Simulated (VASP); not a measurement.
# CsO (Immm) in VASP: single point with r2SCAN

Aim: the single point of CsO with r2SCAN.

All numbers are computed with VASP 6.6.1; they aren't measurements. Logs are shortened: lines on timing, memory, paths and dates and some standing lists are left out, and cuts for length are marked.

## Step 1: Starting point

It takes space group Immm (No. 71, orthorhombic). The conventional cell has a = 4.209 Å, b = 6.321 Å, c = 7.435 Å, α = 90.00°, β = 90.00°, γ = 90.00°. Around Cs (site symmetry mm2) lie 6 O at 2.90 to 3.05 Å. O (site symmetry m2m) is surrounded by 1 O at 1.49 Å.

## Step 2: Single point, r2SCAN

File POSCAR:

```
CsO
1.0
   -2.1044911212      3.1603464825      3.7174510244
    2.1044911212     -3.1603464825      3.7174510244
    2.1044911212      3.1603464825     -3.7174510244
Cs O
2 2
Direct
    0.2502256847      0.2502256847      0.0000000000
    0.7497743153      0.7497743153      0.0000000000
    0.6179754754      0.0000000000      0.6179754754
    0.3820245246      0.0000000000      0.3820245246
```

File INCAR.step1:

```
SYSTEM = CsO
ALGO = Normal ; EDIFF = 1E-4
ENCUT = 520 ; GGA = PE
ISMEAR = 0 ; LASPH = .TRUE.
LCHARG = .FALSE. ; LREAL = .FALSE.
LWAVE = .TRUE. ; NBANDS = 23
NELM = 100 ; PREC = Accurate
SIGMA = 0.02
```

File INCAR.step2:

```
SYSTEM = CsO
ALGO = Normal ; EDIFF = 1E-6
ENCUT = 520 ; ISIF = 2
ISMEAR = 0 ; ISTART = 1
LASPH = .TRUE. ; LCHARG = .FALSE.
LMIXTAU = .TRUE. ; LREAL = .FALSE.
LWAVE = .FALSE. ; METAGGA = R2SCAN
NBANDS = 23 ; NELM = 100
PREC = Accurate ; SIGMA = 0.02
```

File KPOINTS:

```
k-points
0
G
  8 8 8
  0 0 0
```

Potentials or basis: VASP PAW PBE potentials, release 64 (Cs_sv, O).

Command:

```sh
$ cat potpaw_PBE.64/Cs_sv/POTCAR potpaw_PBE.64/O/POTCAR > POTCAR
$ cp INCAR.step1 INCAR
$ mpirun -np 1 vasp_std > vasp.out
$ cp INCAR.step2 INCAR
$ mpirun -np 1 vasp_std > vasp.out
```

OUTCAR:

```text
SYSTEM = CsO
   EDIFF = 1E-6
   ENCUT = 520
   ISIF = 2
   ISMEAR = 0
   ISTART = 1
   LASPH = .TRUE.
   LREAL = .FALSE.
   METAGGA = R2SCAN
   NELM = 100
   PREC = Accurate

 ion  position               nearest neighbor table
   1  0.250  0.250  0.000-
   2  0.750  0.750  0.000-
   3  0.618  0.000  0.618-   4 1.49
   4  0.382  0.000  0.382-   3 1.49

  LATTYP: Found a body centered orthorhombic cell.
 ALAT       =     4.2089822424
 B/A-ratio  =     1.5017152844
 C/A-ratio  =     1.7664370198

  Lattice vectors:

 A1 = (  -2.1044911212,   3.1603464825,   3.7174510244)
 A2 = (   2.1044911212,  -3.1603464825,   3.7174510244)
 A3 = (   2.1044911212,   3.1603464825,  -3.7174510244)

Analysis of symmetry for initial positions (statically):
=====================================================================
 Subroutine PRICEL returns:
 Original cell was already a primitive cell.

 Routine SETGRP: Setting up the symmetry group for a
 body centered orthorhombic supercell.

 Subroutine GETGRP returns: Found  8 space group operations
 (whereof  8 operations were pure point group operations)
 out of a pool of  8 trial point group operations.

The static configuration has the point symmetry D_2h.

Analysis of symmetry for dynamics (positions and initial velocities):
=====================================================================
 Subroutine PRICEL returns:
 Original cell was already a primitive cell.

 Routine SETGRP: Setting up the symmetry group for a
 body centered orthorhombic supercell.

 Subroutine GETGRP returns: Found  8 space group operations
 (whereof  8 operations were pure point group operations)
 out of a pool of  8 trial point group operations.

The dynamic configuration has the point symmetry D_2h.

 Subroutine INISYM returns: Found  8 space group operations
 (whereof  8 operations are pure point group operations),
 and found     1 'primitive' translations

----------------------------------------------------------------------------------------

                                     Primitive cell

  volume of cell :      98.8979

  direct lattice vectors                    reciprocal lattice vectors
    -2.104491121  3.160346483  3.717451024     0.000000000  0.158210501  0.134500763
     2.104491121 -3.160346483  3.717451024     0.237587127  0.000000000  0.134500763
     2.104491121  3.160346483 -3.717451024     0.237587127  0.158210501  0.000000000

  length of vectors
     5.313766544  5.313766544  5.313766544     0.207656009  0.273016663  0.285443875

  position of ions in fractional coordinates (direct lattice)
     0.250225685  0.250225685  0.000000000
     0.749774315  0.749774315  0.000000000
     0.617975475  0.000000000  0.617975475
     0.382024525  0.000000000  0.382024525

  ion indices of the primitive-cell ions
   primitive index   ion index
                 1           1
                 2           2
                 3           3
                 4           4

----------------------------------------------------------------------------------------

 KPOINTS: k-points

Automatic generation of k-mesh.
 Grid dimensions read from file:
 generate k-points for:    8    8    8

 Generating k-lattice:

  Cartesian coordinates                     Fractional coordinates (reciprocal lattice)
     0.000000000  0.019776313  0.016812595     0.125000000 -0.000000000  0.000000000
     0.029698391  0.000000000  0.016812595     0.000000000  0.125000000  0.000000000
     0.029698391  0.019776313  0.000000000     0.000000000 -0.000000000  0.125000000

  Length of vectors
     0.025957001  0.034127083  0.035680484

  Shift w.r.t. Gamma in fractional coordinates (k-lattice)
     0.000000000  0.000000000  0.000000000

 Subroutine IBZKPT returns following result:
 ===========================================

 Found     95 irreducible k-points:

 Following reciprocal coordinates:
            Coordinates               Weight
  0.000000  0.000000  0.000000      1.000000
  0.125000  0.000000  0.000000      4.000000
  0.250000  0.000000  0.000000      4.000000
  0.375000 -0.000000  0.000000      4.000000
  0.500000  0.000000  0.000000      2.000000
 -0.000000  0.125000  0.000000      4.000000
[... 16 lines left out ...]
  0.125000  0.375000  0.000000      8.000000
  0.250000  0.375000  0.000000      8.000000
 [... further k-points ...]
   k-points           NKPTS =     95   k-points in BZ     NKDIM =     95   number of bands    NBANDS=     23
   number of dos      NEDOS =    301   number of ions     NIONS =      4
   total plane-waves  NPLWV =  64000
   dimension x,y,z NGX =    40 NGY =   40 NGZ =   40
   dimension x,y,z NGXF=    80 NGYF=   80 NGZF=   80
   ions per type =               2   2
   NGX,Y,Z   is equivalent  to a cutoff of  12.51, 12.51, 12.51 a.u.
   NGXF,Y,Z  is equivalent  to a cutoff of  25.03, 25.03, 25.03 a.u.
 SYSTEM =  CsO
   PREC   = accura    normal or accurate (medium, high low for compatibility)
   ISTART =      1    job   : 0-new  1-cont  2-samecut
   ICHARG =      0    charge: 1-file 2-atom 10-const
   ISPIN  =      1    spin polarized calculation?
   LNONCOLLINEAR =      F non collinear calculations
   LSORBIT =      F    spin-orbit coupling
   LASPH  =      T    aspherical Exc in radial PAW
   ENCUT  =  520.0 eV  38.22 Ry    6.18 a.u.   9.88  9.88  9.88*2*pi/ulx,y,z
   NELM   =    100;   NELMIN=  2; NELMDL=  0     # of ELM steps
   EDIFF  = 0.1E-05   stopping-criterion for ELM
   LREAL  =      F    real-space projection
   EDIFFG = 0.1E-04   stopping-criterion for IOM
   NSW    =      0    number of steps for IOM
   IBRION =     -1    ionic relax: 0-MD 1-quasi-New 2-CG
   NFREE  =      0    steps in history (QN), initial steepest desc. (CG)
   ISIF   =      2    stress and relaxation
   ISYM   =      2    0-nonsym 1-usesym 2-fastsym
   POTIM  = 0.5000    time-step for ionic-motion
   TEBEG  =    0.0;   TEEND  =   0.0 temperature during run
   PSTRESS=    0.0 pullay stress
   NELECT =      30.0000    total number of electrons
   NUPDOWN=      -1.0000    fix difference up-down
   EMIN   =  10.00;   EMAX   =-10.00  energy-range for DOS
   EFERMI =   0.00;   METHOD = LEGACY
   ISMEAR =     0;   SIGMA  =   0.02  broadening in eV -4-tet -1-fermi 0-gaus
   EFERMI_NEDOS =   21; number of points for ismear=-14 and -15
   IALGO  =     38    algorithm
   IMIX   =      4    mixing-type and parameters
     AMIX     =   0.40;   BMIX     =  1.00
     AMIX_MAG =   1.60;   BMIX_MAG =  1.00
  volume/ion in A,a.u.               =      24.72       166.85
  Fermi-wavevector in a.u.,A,eV,Ry     =   1.099984  2.078668 16.462560  1.209964
  Thomas-Fermi vector in A             =   2.236387
   LORBIT       =      0    0 simple, 1 ext, 2 COOP (PROOUT), +10 PAW based schemes
   METAGGA = R2SCAN    functional components
   LHFCALC =     F    Hartree Fock is set to
   AEXX    =    0.0000 exact exchange contribution
   IVDW    =     0    specifies the selected vdW correction
   LEPSILON=     F    determine dielectric tensor
   LRPA    =     F    only Hartree local field effects (RPA)
 non-spin polarized calculation
 Gauss-broadening in eV      SIGMA  =   0.02
  energy-cutoff  :      520.00
  volume of cell :       98.90
 maximum number of plane-waves:      2680
   NGX = 19   NGY = 19   NGZ = 19

 number of electron      30.0000002 magnetization

 Free energy of the ion-electron system (eV)
  ---------------------------------------------------
  ext. energy  EPLUGINS =         0.00000000
  ---------------------------------------------------
  free energy    TOTEN  =       -66.54981313 eV

  energy without entropy =      -66.54981313  energy(sigma->0) =      -66.54981313

 E-fermi :   2.6669     XC(G=0):  -9.3008

 val. band max:        2.5315039818   @ k =   0.0000   0.0000   0.0000
 cond. band min:       4.8069656601   @ k =   0.1250  -0.1250   0.1250
 fundamental gap:      2.2754616783
 Fermi energy:         2.6669428818

 k-point     1 :       0.0000    0.0000    0.0000
  band No.  band energies     occupation
      1     -20.5438      2.00000
      2     -19.6144      2.00000
      3     -18.7172      2.00000
      4     -12.8286      2.00000
      5      -7.3075      2.00000
      6      -6.9864      2.00000
[... 15 lines left out ...]
     22       9.4626      0.00000
     23       9.7957      0.00000

 k-point     2 :       0.1250    0.0000    0.0000
  band No.  band energies     occupation
      1     -20.5114      2.00000
      2     -19.6420      2.00000
      3     -18.7318      2.00000
      4     -12.8329      2.00000
      5      -7.2418      2.00000
      6      -6.9342      2.00000
[... 15 lines left out ...]
     22       9.4469      0.00000
     23       9.8515      0.00000

 k-point     3 :       0.2500    0.0000    0.0000
  band No.  band energies     occupation
      1     -20.4209      2.00000
      2     -19.7220      2.00000
      3     -18.7663      2.00000
      4     -12.8415      2.00000
      5      -7.0850      2.00000
      6      -6.7760      2.00000
[... 15 lines left out ...]
     22       9.4078      0.00000
     23       9.7970      0.00000

 k-point     4 :       0.3750   -0.0000    0.0000
  band No.  band energies     occupation
      1     -20.2963      2.00000
      2     -19.8374      2.00000
      3     -18.7994      2.00000
      4     -12.8477      2.00000
      5      -6.8836      2.00000
      6      -6.5769      2.00000
[... 15 lines left out ...]
     22       9.3691      0.00000
     23       9.7189      0.00000

 k-point     5 :       0.5000    0.0000    0.0000
  band No.  band energies     occupation
      1     -20.2172      2.00000
      2     -19.9132      2.00000
      3     -18.8127      2.00000
      4     -12.8496      2.00000
      5      -6.6484      2.00000
      6      -6.6416      2.00000
[... 15 lines left out ...]
     22       9.5194      0.00000
     23       9.6955      0.00000

 k-point     6 :      -0.0000    0.1250    0.0000
  band No.  band energies     occupation
      1     -20.4826      2.00000
      2     -19.6305      2.00000
      3     -18.7602      2.00000
      4     -12.8324      2.00000
      5      -7.2302      2.00000
      6      -7.0245      2.00000
[... 15 lines left out ...]
     22       9.1253      0.00000
     23       9.9714      0.00000

 k-point     7 :       0.1250    0.1250    0.0000
  band No.  band energies     occupation
      1     -20.4241      2.00000
      2     -19.6795      2.00000
      3     -18.7844      2.00000
      4     -12.8442      2.00000
      5      -7.1823      2.00000
      6      -6.8807      2.00000
[... 353 lines left out ...]
     22       9.3945      0.00000
     23       9.6959      0.00000

 k-point    21 :      -0.1250    0.2500    0.0000
  band No.  band energies     occupation
      1     -20.3358      2.00000
      2     -19.6526      2.00000
      3     -18.8781      2.00000
      4     -12.8267      2.00000
      5      -7.1851      2.00000
      6      -7.0879      2.00000
[... 15 lines left out ...]
     22       9.2944      0.00000
     23      10.5543      0.00000

 k-point    22 :       0.0000    0.3750    0.0000
  band No.  band energies     occupation
      1     -20.0773      2.00000
      2     -19.7348      2.00000
      3     -19.0564      2.00000
      4     -12.8490      2.00000
      5      -7.0199      2.00000
      6      -6.8751      2.00000
[... 15 lines left out ...]
     22       9.6481      0.00000
     23      10.2652      0.00000

 k-point    23 :       0.1250    0.3750    0.0000
  band No.  band energies     occupation
      1     -20.0017      2.00000
      2     -19.7830      2.00000
      3     -19.0936      2.00000
      4     -12.8527      2.00000
      5      -7.1629      2.00000
      6      -6.7812      2.00000
[... 15 lines left out ...]
     22       9.9097      0.00000
     23      10.1690      0.00000

 k-point    24 :       0.2500    0.3750    0.0000
  band No.  band energies     occupation
      1     -19.9109      2.00000
      2     -19.8424      2.00000
      3     -19.1344      2.00000
      4     -12.8435      2.00000
      5      -7.3194      2.00000
      6      -7.0121      2.00000
[... 15 lines left out ...]
     22      10.2002      0.00000
     23      10.4202      0.00000

 [... further k-points ...]
[... 5 lines left out ...]
  --------------------------------------------------------------------------------------
  -------------------------------------------------------------------------------------
  Total        1.2904221      1.6354883      1.2764139      0.0000000      0.0000000      0.0000000
  in kB       20.9052479     26.4954313     20.6783104      0.0000000      0.0000000      0.0000000
  external PRESSURE =      22.6929965 kB  Pullay stress =       0.0000000 kB

 VOLUME and BASIS-vectors are now :
 -----------------------------------------------------------------------------
  energy-cutoff  :      520.00
  volume of cell :       98.90
      direct lattice vectors                 reciprocal lattice vectors
    -2.104491121  3.160346483  3.717451024     0.000000000  0.158210501  0.134500763
     2.104491121 -3.160346483  3.717451024     0.237587127  0.000000000  0.134500763
     2.104491121  3.160346483 -3.717451024     0.237587127  0.158210501  0.000000000

 POSITION                                       TOTAL-FORCE (eV/Angst)
 -----------------------------------------------------------------------------------
      0.00000      0.00000      1.86040        -0.000000      0.000000     -0.035948
      0.00000      0.00000      5.57450         0.000000     -0.000000      0.035948
      0.00000      3.90603      0.00000         0.000000      0.291093      0.000000
      0.00000      2.41466      0.00000        -0.000000     -0.291093      0.000000
 -----------------------------------------------------------------------------------
    total drift:                                0.000000      0.000000     -0.000000

  FREE ENERGIE OF THE ION-ELECTRON SYSTEM (eV)
  ---------------------------------------------------
  free  energy   TOTEN  =       -66.5498131291 eV

  energy  without entropy=      -66.5498131291  energy(sigma->0) =      -66.54981313
```

Run time: 11 min. Hardware: 1 thread of Intel Xeon Platinum 8259CL at 2.50GHz (Skylake/Cascade Lake), shared host; peak memory 0.37 GiB.

Results:

```yaml
Free_energy: -66.5498 eV
Pressure: 2.3 GPa
Largest_force: 0.291 eV/Å
Band_gap_on_the_k_mesh: 2.28 eV, indirect (least direct gap 2.43 eV)
```

Forces on the atoms (eV/Å):
```
Cs   0.000  0.000 -0.036
Cs   0.000  0.000  0.036
O    0.000  0.291  0.000
O    0.000 -0.291  0.000
```

Caveat: the PAW data sets were made with another functional, which shifts forces and pressure a little; spin-orbit coupling is left out, which moves the levels of the heavy elements. r2SCAN opens gaps a little over a GGA but as a rule still falls short of measured ones.
